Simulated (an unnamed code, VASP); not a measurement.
# CdS in two plane-wave programs

One calculation is typed for both programs; each brings its own data sets and cutoff. How far apart do they land?

Calculated with the unnamed code; plane waves, with VASP 6.6.1 beside it; band structure at HSE06, spin-orbit coupling.

### Step 1. Set-up

It takes space group Fm-3m (No. 225, cubic). Conventional cell: a = 5.506 Å, b = 5.506 Å, c = 5.506 Å, α = 90.00°, β = 90.00°, γ = 90.00°. Cd has 6 S at 2.75 Å nearest. Nearest to S lie 6 Cd at 2.75 Å. Farther neighbours and most contacts between anions are not listed.

Structure file:

```cif
data_structure
_symmetry_space_group_name_H-M 'P 1'
_symmetry_Int_Tables_number 1
_cell_length_a 3.8937
_cell_length_b 3.8937
_cell_length_c 3.8937
_cell_angle_alpha 60.000
_cell_angle_beta 60.000
_cell_angle_gamma 60.000
_cell_volume 41.74
loop_
_atom_site_label
_atom_site_type_symbol
_atom_site_fract_x
_atom_site_fract_y
_atom_site_fract_z
_atom_site_occupancy
Cd1 Cd 0.00000 0.00000 0.00000 1
S2 S 0.50000 0.50000 0.50000 1
```

### Step 2. VASP: band structure, HSE06, spin-orbit coupling

Levels along a path test the potential and the projectors away from the mesh points.

Lines of VASP's logs that name or quote its potential files are left out.

File INCAR:

```
SYSTEM = CdS
PREC = Accurate
ENCUT = 350
EDIFF = 1E-06
NELM = 100
ISMEAR = 0
SIGMA = 0.03
LREAL = .FALSE.
ALGO = Normal
LHFCALC = .TRUE.
AEXX = 0.25
GGA = PE
HFSCREEN = 0.2
LASPH = .TRUE.
LNONCOLLINEAR = .TRUE.
MAGMOM = 0 0 0 0 0 0
NBANDS = 30
GGA_COMPAT = .FALSE.
LSORBIT = .TRUE.
PRECFOCK = Fast
LORBIT = 11
LWAVE = .FALSE.
LCHARG = .FALSE.
KPAR = 4
```

File POSCAR:

```
CdS
1.0
    0.0000000000      2.7532440000      2.7532440000
    2.7532440000      0.0000000000      2.7532440000
    2.7532440000      2.7532440000      0.0000000000
Cd S
1 1
Direct
    0.0000000000      0.0000000000      0.0000000000
    0.5000000000      0.5000000000      0.5000000000
```

File KPOINTS:

```
Automatic mesh
0
Gamma
5 5 5
0 0 0
```

File KPOINTS_OPT:

```
Line mode
10
Line-mode
Reciprocal
  0.00000000   0.00000000   0.00000000 GAMMA
  0.50000000   0.00000000   0.50000000 X

  0.50000000   0.00000000   0.50000000 X
  0.50000000   0.25000000   0.75000000 W

  0.50000000   0.25000000   0.75000000 W
  0.37500000   0.37500000   0.75000000 K

  0.37500000   0.37500000   0.75000000 K
  0.00000000   0.00000000   0.00000000 GAMMA

  0.00000000   0.00000000   0.00000000 GAMMA
  0.50000000   0.50000000   0.50000000 L

  0.50000000   0.50000000   0.50000000 L
  0.62500000   0.25000000   0.62500000 U

  0.62500000   0.25000000   0.62500000 U
  0.50000000   0.25000000   0.75000000 W

  0.50000000   0.25000000   0.75000000 W
  0.50000000   0.50000000   0.50000000 L

  0.50000000   0.50000000   0.50000000 L
  0.37500000   0.37500000   0.75000000 K

  0.62500000   0.25000000   0.62500000 U
  0.50000000   0.00000000   0.50000000 X
```

The projector-augmented-wave data sets are Cd and S (PBE family, release 64).

On the command line:

```console
$ mpirun -np 4 vasp_ncl
```

Numbers of over 12 decimals in the logs are rounded to 6 here.

Log:

```text
[banner, memory and clock lines left out]
running    4 mpi-ranks, on    1 nodes
 distrk:  each k-point on    1 cores,    4 groups
 distr:  one band on    1 cores,    1 groups

 POSCAR found type information on POSCAR CdS
 POSCAR found :  2 types and       2 ions
 LDA part: xc-table for (Slater+PW92), standard interpolation
 found WAVECAR, reading the header
 POSCAR, INCAR and KPOINTS ok, starting setup
 FFT: planning ... GRIDC
 FFT: planning ... GRID_SOFT
 FFT: planning ... GRID
 reading WAVECAR
 the WAVECAR file was read successfully
 initial charge from wavefunction
 entering main loop
       N       E                     dE             d eps       ncg     rms          rms(c)
DAV:   1    -0.738521013657E+01   -0.73852E+01   -0.11483E+00   632   0.118E+01    0.330E+00
DAV:   2    -0.737759955760E+01    0.76106E-02   -0.92282E-02   676   0.411E+00    0.165E+00
DAV:   3    -0.736955902792E+01    0.80405E-02   -0.15622E-02   710   0.146E+00    0.994E-01
DAV:   4    -0.736859444951E+01    0.96458E-03   -0.25499E-03   672   0.505E-01    0.638E-01
DAV:   5    -0.736844160382E+01    0.15285E-03   -0.27528E-04   672   0.162E-01    0.392E-01
DAV:   6    -0.736836191262E+01    0.79691E-04   -0.22980E-05   674   0.543E-02    0.226E-01
DAV:   7    -0.736832904269E+01    0.32870E-04   -0.11389E-05   656   0.294E-02    0.124E-01
DAV:   8    -0.736831762276E+01    0.11420E-04   -0.43751E-06   666   0.171E-02    0.680E-02
DAV:   9    -0.736831360363E+01    0.40191E-05   -0.12771E-06   656   0.103E-02    0.383E-02
DAV:  10    -0.736831212013E+01    0.14835E-05   -0.39273E-07   366   0.631E-03    0.223E-02
DAV:  11    -0.736831152031E+01    0.59982E-06   -0.17653E-07   372   0.427E-03
   1 F= -.73683115E+01 E0= -.73683115E+01  d E =-.126302E-12  mag=    -0.0000     0.0000     0.0000
 Start KPOINTS_OPT (optional k-point list driver)
k-point batch [1-10\100]
       N       E                     dE             ncg
DAV:   1     0.471495888165E+03   -0.17823E+04      600
DAV:   2    -0.799483541885E+03   -0.12710E+04      658
DAV:   3    -0.872009688100E+03   -0.72526E+02      714
DAV:   4    -0.873089626029E+03   -0.10799E+01      736
DAV:   5    -0.873098789685E+03   -0.91637E-02      720
DAV:   6    -0.873098903115E+03   -0.11343E-03      722
DAV:   7    -0.873098905163E+03   -0.20486E-05      632
DAV:   8    -0.873098905220E+03   -0.57281E-07      508
[...]
k-point batch [91-100\100]
       N       E                     dE             ncg
DAV:   1     0.375244332473E+03   -0.50242E+04      616
DAV:   2    -0.849423391038E+03   -0.12247E+04      678
DAV:   3    -0.914680583471E+03   -0.65257E+02      712
DAV:   4    -0.915582886736E+03   -0.90230E+00      704
DAV:   5    -0.915590208661E+03   -0.73219E-02      760
DAV:   6    -0.915590289711E+03   -0.81050E-04      716
DAV:   7    -0.915590290964E+03   -0.12527E-05      628
DAV:   8    -0.915590291005E+03   -0.41231E-07      508
```

Hardware: 4 MPI ranks of Intel Xeon 6975P-C (Granite Rapids), shared host.

Parts of OUTCAR (step 2):

```text
ion  position               nearest neighbor table
   1  0.000  0.000  0.000-   2 2.75   2 2.75   2 2.75   2 2.75   2 2.75   2 2.75
   2  0.500  0.500  0.500-   1 2.75   1 2.75   1 2.75   1 2.75   1 2.75   1 2.75

  LATTYP: Found a face centered cubic cell.
 ALAT       =     5.5064880000

 Subroutine GETGRP returns: Found 48 space group operations
 (whereof 48 operations were pure point group operations)

The static configuration has the point symmetry O_h .

 Found     10 irreducible k-points:

   k-points           NKPTS =     10   k-points in BZ     NKDIM =    125   number of bands    NBANDS=     30

   dimension x,y,z NGX =    24 NGY =   24 NGZ =   24
   dimension x,y,z NGXF=    48 NGYF=   48 NGZF=   48

   ENCUT  =  350.0 eV  25.72 Ry    5.07 a.u.   5.94  5.94  5.94*2*pi/ulx,y,z

   NELECT =      18.0000    total number of electrons

 k-points in reciprocal lattice and weights: Automatic mesh
   0.00000000  0.00000000  0.00000000       0.008
   0.20000000  0.00000000  0.00000000       0.064
   0.40000000  0.00000000  0.00000000       0.064
   0.20000000  0.20000000  0.00000000       0.048
   0.40000000  0.20000000  0.00000000       0.192
  -0.40000000  0.20000000  0.00000000       0.192
  -0.20000000  0.20000000  0.00000000       0.096
   0.40000000  0.40000000  0.00000000       0.048
  -0.40000000  0.40000000  0.00000000       0.096
  -0.40000000  0.40000000  0.20000000       0.192

  exchange ACFDT corr.  =         0.00000000  see jH, gK, PRB 81, 115126

 average (electrostatic) potential at core
       1 -31.6994       2 -84.0874

 E-fermi :   2.2554

 k-point     1 :       0.0000    0.0000    0.0000
  band No.  band energies     occupation
    ...
     14       1.2928      1.00000
     15       1.4370      1.00000
     16       1.4370      1.00000
     17       1.4370      1.00000
     18       1.4370      1.00000
     19       3.9431      0.00000
     20       3.9431      0.00000
     21      12.4403      0.00000
     22      12.4403      0.00000
     23      12.4403      0.00000
    ...

 k-point     2 :       0.2000    0.0000    0.0000
  band No.  band energies     occupation
    ...
     14      -0.7576      1.00000
     15       1.5737      1.00000
     16       1.5737      1.00000
     17       1.6463      1.00000
     18       1.6463      1.00000
     19       5.9574      0.00000
     20       5.9574      0.00000
     21      10.4376      0.00000
     22      10.4376      0.00000
     23      11.2455      0.00000
    ...

 k-point     3 :       0.4000    0.0000    0.0000
  band No.  band energies     occupation
    ...
     14      -2.7654      1.00000
     15       1.9932      1.00000
     16       1.9932      1.00000
     17       2.0282      1.00000
     18       2.0282      1.00000
     19       6.6368      0.00000
     20       6.6368      0.00000
     21       9.2811      0.00000
     22       9.2811      0.00000
     23       9.5400      0.00000
    ...

  energy-cutoff  :      350.00
  volume of cell :       41.74
      direct lattice vectors                 reciprocal lattice vectors
     0.000000000  2.753244000  2.753244000    -0.181603955  0.181603955  0.181603955
     2.753244000  0.000000000  2.753244000     0.181603955 -0.181603955  0.181603955
     2.753244000  2.753244000  0.000000000     0.181603955  0.181603955 -0.181603955

 POSITION                                       TOTAL-FORCE (eV/Angst)
 -----------------------------------------------------------------------------------
      0.00000      0.00000      0.00000        -0.000000     -0.000000      0.000000
      2.75324      2.75324      2.75324         0.000000      0.000000     -0.000000
 -----------------------------------------------------------------------------------
    total drift:                               -0.000021      0.000013      0.000005

  FREE ENERGIE OF THE ION-ELECTRON SYSTEM (eV)
  ---------------------------------------------------
  free  energy   TOTEN  =        -7.3683115203 eV

  energy  without entropy=       -7.3683115203  energy(sigma->0) =       -7.36831152

 Spin-Orbit-Coupling matrix elements
 Ion:    1  E_soc:     -0.0490788
 Ion:    2  E_soc:     -0.0019764

 total charge
# of ion       s       p       d       tot
------------------------------------------
    1        0.333   0.232   9.611  10.175
    2        1.327   2.400   0.000   3.727
--------------------------------------------------
tot          1.660   2.632   9.611  13.903

 magnetization (x)
# of ion       s       p       d       tot
------------------------------------------
    1        0.000   0.000  -0.000  -0.000
    2        0.000   0.000   0.000   0.000
--------------------------------------------------
tot          0.000   0.000  -0.000  -0.000

 magnetization (y)
# of ion       s       p       d       tot
------------------------------------------
    1       -0.000   0.000   0.000  -0.000
    2        0.000   0.000   0.000   0.000
--------------------------------------------------
tot         -0.000   0.000   0.000  -0.000

 magnetization (z)
# of ion       s       p       d       tot
------------------------------------------
    1        0.000   0.000  -0.000   0.000
    2        0.000   0.000   0.000   0.000
--------------------------------------------------
tot          0.000   0.000  -0.000   0.000

[... 3 further parts left out ...]
```

(Part 1 of 2 ends here.)

[Lines on the potential files, build, host, timing and source positions are cut from VASP's logs without a mark.]

[Logs are printed without paths, hosts, clocks, repeated set-up lines and the standing remarks that a program may print on its own settings, such as how far it seeks lower states.]

[Hosts, paths, dates, database ids (printed as entryN), source tags and the programs' standing remarks are cut or masked in the printed files.]
